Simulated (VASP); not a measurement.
# BaAs2Ru2 (I4/mmm) in VASP: notebook, part 2 of 2

VASP 6.6.1. Earlier steps stand in the parts before.

### 3 Single point, PBEsol

This run uses another cell than the first one, of 20.69 Å³/atom.

INCAR reads:

```
PREC = Accurate
ENCUT = 520
EDIFF = 1E-6
ISMEAR = 0
SIGMA = 0.1
LREAL = False
LASPH = True
NELM = 60
ALGO = Fast
ISIF = 2
LWAVE = False
LCHARG = False
GGA = PS
NBANDS = 32
```

KPOINTS reads:

```
regular mesh
0
Gamma
  12 12 12
```

POSCAR reads:

```
BaAs2Ru2
1.0
   -2.0711868295      2.0711868295      6.0293922865
    2.0711868295     -2.0711868295      6.0293922865
    2.0711868295      2.0711868295     -6.0293922865
Ba As Ru
1 2 2
Direct
    0.0000000000      0.0000000000      0.0000000000
    0.6480117222      0.6480117222      0.0000000000
    0.3519882778      0.3519882778      0.0000000000
    0.7500000000      0.2500000000      0.5000000000
    0.2500000000      0.7500000000      0.5000000000
```

Potentials or basis: VASP PAW PBE potentials, release 64 (Ba_sv, As, Ru_pv).

Started as:

```
cat potpaw_PBE.64/Ba_sv/POTCAR potpaw_PBE.64/As/POTCAR potpaw_PBE.64/Ru_pv/POTCAR > POTCAR
mpirun -np 1 vasp_std > vasp.out
```

OUTCAR:

```text
PREC = Accurate
   ENCUT = 520
   EDIFF = 1E-6
   ISMEAR = 0
   LREAL = False
   LASPH = True
   NELM = 60
   ISIF = 2
   GGA = PS

 ion  position               nearest neighbor table
   1  0.000  0.000  0.000-   2 3.43   2 3.43   2 3.43   3 3.43   2 3.43   3 3.43   3 3.43   3 3.43
                             5 3.66   4 3.66   5 3.66   4 3.66   4 3.66   4 3.66   5 3.66   5 3.66
   2  0.648  0.648  0.000-   5 2.41   4 2.41   4 2.41   5 2.41   1 3.43   1 3.43   1 3.43   1 3.43

   3  0.352  0.352  0.000-   4 2.41   5 2.41   5 2.41   4 2.41   1 3.43   1 3.43   1 3.43   1 3.43

   4  0.750  0.250  0.500-   3 2.41   2 2.41   3 2.41   2 2.41   5 2.93   5 2.93   5 2.93   5 2.93
                             1 3.66   1 3.66   1 3.66   1 3.66
   5  0.250  0.750  0.500-   3 2.41   2 2.41   3 2.41   2 2.41   4 2.93   4 2.93   4 2.93   4 2.93
                             1 3.66   1 3.66   1 3.66   1 3.66

  LATTYP: Found a body centered tetragonal cell.
 ALAT       =     4.1423736590
 C/A-ratio  =     2.9110808357

  Lattice vectors:

 A1 = (  -2.0711868295,   2.0711868295,   6.0293922865)
 A2 = (   2.0711868295,  -2.0711868295,   6.0293922865)
 A3 = (   2.0711868295,   2.0711868295,  -6.0293922865)

Analysis of symmetry for initial positions (statically):
=====================================================================
 Subroutine PRICEL returns:
 Original cell was already a primitive cell.

 Routine SETGRP: Setting up the symmetry group for a
 body centered tetragonal supercell.

 Subroutine GETGRP returns: Found 16 space group operations
 (whereof 16 operations were pure point group operations)
 out of a pool of 16 trial point group operations.

The static configuration has the point symmetry D_4h.

Analysis of symmetry for dynamics (positions and initial velocities):
=====================================================================
 Subroutine PRICEL returns:
 Original cell was already a primitive cell.

 Routine SETGRP: Setting up the symmetry group for a
 body centered tetragonal supercell.

 Subroutine GETGRP returns: Found 16 space group operations
 (whereof 16 operations were pure point group operations)
 out of a pool of 16 trial point group operations.

The dynamic configuration has the point symmetry D_4h.

 Subroutine INISYM returns: Found 16 space group operations
 (whereof 16 operations are pure point group operations),
 and found     1 'primitive' translations

----------------------------------------------------------------------------------------

                                     Primitive cell

  volume of cell :     103.4599

  direct lattice vectors                    reciprocal lattice vectors
    -2.071186830  2.071186830  6.029392287     0.000000000  0.241407483  0.082927097
     2.071186830 -2.071186830  6.029392287     0.241407483  0.000000000  0.082927097
     2.071186830  2.071186830 -6.029392287     0.241407483  0.241407483  0.000000000

  length of vectors
     6.703223188  6.703223188  6.703223188     0.255253749  0.255253749  0.341401737

  position of ions in fractional coordinates (direct lattice)
     0.000000000  0.000000000  0.000000000
     0.648011722  0.648011722  0.000000000
     0.351988278  0.351988278  0.000000000
[... 39 lines left out ...]
  0.000000  0.000000  0.000000      1.000000
  0.083333  0.000000  0.000000      8.000000
  0.166667  0.000000  0.000000      8.000000
  0.250000  0.000000  0.000000      8.000000
  0.333333 -0.000000  0.000000      8.000000
  0.416667 -0.000000  0.000000      8.000000
[... 16 lines left out ...]
  0.500000  0.166667  0.000000     16.000000
 -0.416667  0.166667 -0.000000     16.000000
 [... further k-points ...]
   k-points           NKPTS =    163   k-points in BZ     NKDIM =    163   number of bands    NBANDS=     32
   number of dos      NEDOS =    301   number of ions     NIONS =      5
   total plane-waves  NPLWV = 125000
   dimension x,y,z NGX =    50 NGY =   50 NGZ =   50
   dimension x,y,z NGXF=   100 NGYF=  100 NGZF=  100
   ions per type =               1   2   2
   NGX,Y,Z   is equivalent  to a cutoff of  12.40, 12.40, 12.40 a.u.
   NGXF,Y,Z  is equivalent  to a cutoff of  24.80, 24.80, 24.80 a.u.
 SYSTEM =  unknown system
   PREC   = accura    normal or accurate (medium, high low for compatibility)
   ISTART =      0    job   : 0-new  1-cont  2-samecut
   ICHARG =      2    charge: 1-file 2-atom 10-const
   ISPIN  =      1    spin polarized calculation?
   LNONCOLLINEAR =      F non collinear calculations
   LSORBIT =      F    spin-orbit coupling
   LASPH  =      T    aspherical Exc in radial PAW
   ENCUT  =  520.0 eV  38.22 Ry    6.18 a.u.  12.46 12.46 12.46*2*pi/ulx,y,z
   NELM   =     60;   NELMIN=  2; NELMDL= -5     # of ELM steps
   EDIFF  = 0.1E-05   stopping-criterion for ELM
   LREAL  =      F    real-space projection
   EDIFFG = 0.1E-04   stopping-criterion for IOM
   NSW    =      0    number of steps for IOM
   IBRION =     -1    ionic relax: 0-MD 1-quasi-New 2-CG
   NFREE  =      0    steps in history (QN), initial steepest desc. (CG)
   ISIF   =      2    stress and relaxation
   ISYM   =      2    0-nonsym 1-usesym 2-fastsym
   POTIM  = 0.5000    time-step for ionic-motion
   TEBEG  =    0.0;   TEEND  =   0.0 temperature during run
   PSTRESS=    0.0 pullay stress
   NELECT =      48.0000    total number of electrons
   NUPDOWN=      -1.0000    fix difference up-down
   EMIN   =  10.00;   EMAX   =-10.00  energy-range for DOS
   EFERMI =   0.00;   METHOD = LEGACY
   ISMEAR =     0;   SIGMA  =   0.10  broadening in eV -4-tet -1-fermi 0-gaus
   EFERMI_NEDOS =   21; number of points for ismear=-14 and -15
   IALGO  =     68    algorithm
   IMIX   =      4    mixing-type and parameters
     AMIX     =   0.40;   BMIX     =  1.00
     AMIX_MAG =   1.60;   BMIX_MAG =  1.00
  volume/ion in A,a.u.               =      20.69       139.64
  Fermi-wavevector in a.u.,A,eV,Ry     =   1.267354  2.394951 21.853484  1.606186
  Thomas-Fermi vector in A             =   2.400506
   LORBIT       =      0    0 simple, 1 ext, 2 COOP (PROOUT), +10 PAW based schemes
   GGA     = PS    functional components
   LHFCALC =     F    Hartree Fock is set to
   AEXX    =    0.0000 exact exchange contribution
   IVDW    =     0    specifies the selected vdW correction
   LEPSILON=     F    determine dielectric tensor
   LRPA    =     F    only Hartree local field effects (RPA)
 non-spin polarized calculation
 RMM-DIIS sequential band-by-band and
 Gauss-broadening in eV      SIGMA  =   0.10
  energy-cutoff  :      520.00
  volume of cell :      103.46
 maximum number of plane-waves:      2823
 NGX is ok and might be reduce to    50
   NGX = 25   NGY = 25   NGZ = 25

 number of electron      48.0000005 magnetization

 Free energy of the ion-electron system (eV)
  ---------------------------------------------------
  ext. energy  EPLUGINS =         0.00000000
  ---------------------------------------------------
  free energy    TOTEN  =       -36.08076559 eV

  energy without entropy =      -36.07275607  energy(sigma->0) =      -36.07676083

 E-fermi :   6.7291     XC(G=0): -11.0694

 val. band max:        6.7242548894   @ k =   0.5000   0.5000   0.2500
 cond. band min:       6.7328613967   @ k =  -0.2500  -0.3333   0.2500
 fundamental gap:      0.0086065073
 Fermi energy:         6.7291380839

 k-point     1 :       0.0000    0.0000    0.0000
  band No.  band energies     occupation
      1     -35.7599      2.00000
      2     -35.7599      2.00000
      3     -35.5329      2.00000
      4     -35.5329      2.00000
      5     -35.4797      2.00000
      6     -35.4192      2.00000
[... 829 lines left out ...]
     31      11.2374      0.00000
     32      11.7101      0.00000

 [... further k-points ...]

------------------------ aborting loop because EDIFF is reached ----------------------------------------

  FORCE on cell =-STRESS in cart. coord.  units (eV):
  Direction    XX          YY          ZZ          XY          YZ          ZX
  --------------------------------------------------------------------------------------
  -------------------------------------------------------------------------------------
  Total        0.4950548      0.4950548      0.4587208      0.0000000      0.0000000      0.0000000
  in kB        7.6664059      7.6664059      7.1037375      0.0000000      0.0000000      0.0000000
  external PRESSURE =       7.4788497 kB  Pullay stress =       0.0000000 kB

 VOLUME and BASIS-vectors are now :
 -----------------------------------------------------------------------------
  energy-cutoff  :      520.00
  volume of cell :      103.46
      direct lattice vectors                 reciprocal lattice vectors
    -2.071186830  2.071186830  6.029392287     0.000000000  0.241407483  0.082927097
     2.071186830 -2.071186830  6.029392287     0.241407483  0.000000000  0.082927097
     2.071186830  2.071186830 -6.029392287     0.241407483  0.241407483  0.000000000

 POSITION                                       TOTAL-FORCE (eV/Angst)
 -----------------------------------------------------------------------------------
      0.00000      0.00000      0.00000         0.000000      0.000000     -0.000000
      0.00000      0.00000      7.81423        -0.000000     -0.000000     -0.005858
      0.00000      0.00000      4.24455         0.000000      0.000000      0.005858
      0.00000      2.07119      3.01470         0.000000      0.000000      0.000000
      2.07119      0.00000      3.01470         0.000000      0.000000     -0.000000
 -----------------------------------------------------------------------------------
    total drift:                               -0.000000     -0.000000      0.000000

  FREE ENERGIE OF THE ION-ELECTRON SYSTEM (eV)
  ---------------------------------------------------
  free  energy   TOTEN  =       -36.0807655949 eV

  energy  without entropy=      -36.0727560677  energy(sigma->0) =      -36.07676083
```

OSZICAR:

```text
N       E                     dE             d eps       ncg     rms          rms(c)
DAV:   1     0.418229676635E+03    0.41823E+03   -0.25887E+04 10904   0.144E+03
DAV:   2    -0.180418976897E+02   -0.43627E+03   -0.41668E+03 11960   0.380E+02
DAV:   3    -0.369010884212E+02   -0.18859E+02   -0.18440E+02 13944   0.750E+01
DAV:   4    -0.372762531360E+02   -0.37516E+00   -0.37450E+00 13784   0.890E+00
DAV:   5    -0.372840286489E+02   -0.77755E-02   -0.77723E-02 14256   0.112E+00    0.192E+01
RMM:   6    -0.364806846076E+02    0.80334E+00   -0.64633E+00 10536   0.134E+01    0.580E+00
RMM:   7    -0.361404752709E+02    0.34021E+00   -0.96977E-01 10768   0.561E+00    0.502E+00
RMM:   8    -0.360779705916E+02    0.62505E-01   -0.33904E-01 11743   0.302E+00    0.515E-01
RMM:   9    -0.360809204541E+02   -0.29499E-02   -0.61943E-02 13380   0.868E-01    0.250E-01
RMM:  10    -0.360805945308E+02    0.32592E-03   -0.10100E-02 13797   0.435E-01    0.132E-01
RMM:  11    -0.360806906421E+02   -0.96111E-04   -0.26442E-03 14491   0.176E-01    0.649E-02
RMM:  12    -0.360807500267E+02   -0.59385E-04   -0.70195E-04 15743   0.836E-02    0.262E-02
RMM:  13    -0.360807582754E+02   -0.82487E-05   -0.18895E-04 15204   0.401E-02    0.647E-03
RMM:  14    -0.360807642303E+02   -0.59549E-05   -0.62650E-05 15095   0.222E-02    0.648E-03
RMM:  15    -0.360807650018E+02   -0.77151E-06   -0.18134E-05 13803   0.123E-02    0.187E-03
RMM:  16    -0.360807655949E+02   -0.59307E-06   -0.59704E-06 10615   0.661E-03
   1 F= -.36080766E+02 E0= -.36076761E+02  d E =-.800953E-02
```

Run time: 25 min. Hardware: 1 thread of Oxide Virtual Turin-like, shared host; peak memory 0.7 GiB.

Results:

* Free energy: -36.0808 eV
* Pressure: 0.7 GPa
* Largest force: 0.006 eV/Å
* Band gap on the k mesh: zero (bands 24 and 25 overlap by 1.16 eV)

Forces in eV/Å, atoms in the order of the input:
```
Ba   0.000  0.000  0.000
As   0.000  0.000 -0.006
As   0.000  0.000  0.006
Ru   0.000  0.000  0.000
Ru   0.000  0.000  0.000
```

Levels at points of the mesh, in eV from the Fermi level:
```
           k point  band 21  band 22  band 23  band 24  band 25  band 26  band 27  band 28
(0.00, 0.00, 0.00)    -1.06    -0.21    -0.16    -0.16     0.31     1.22     2.45     3.17
(0.50, 0.00, 0.00)    -1.88    -1.78    -1.23    -1.03     1.14     1.15     2.02     2.79
(0.50, 0.50, 0.00)    -2.15    -1.10    -1.01    -0.64    -0.63    -0.27     1.46     1.51
(0.50, 0.50, 0.50)    -0.29    -0.19     0.31     0.31     0.62     1.22     1.66     3.36
```

Caveat: the PAW data sets were made with another functional, which shifts forces and pressure a little; spin-orbit coupling is left out, which moves the levels of the heavy elements.
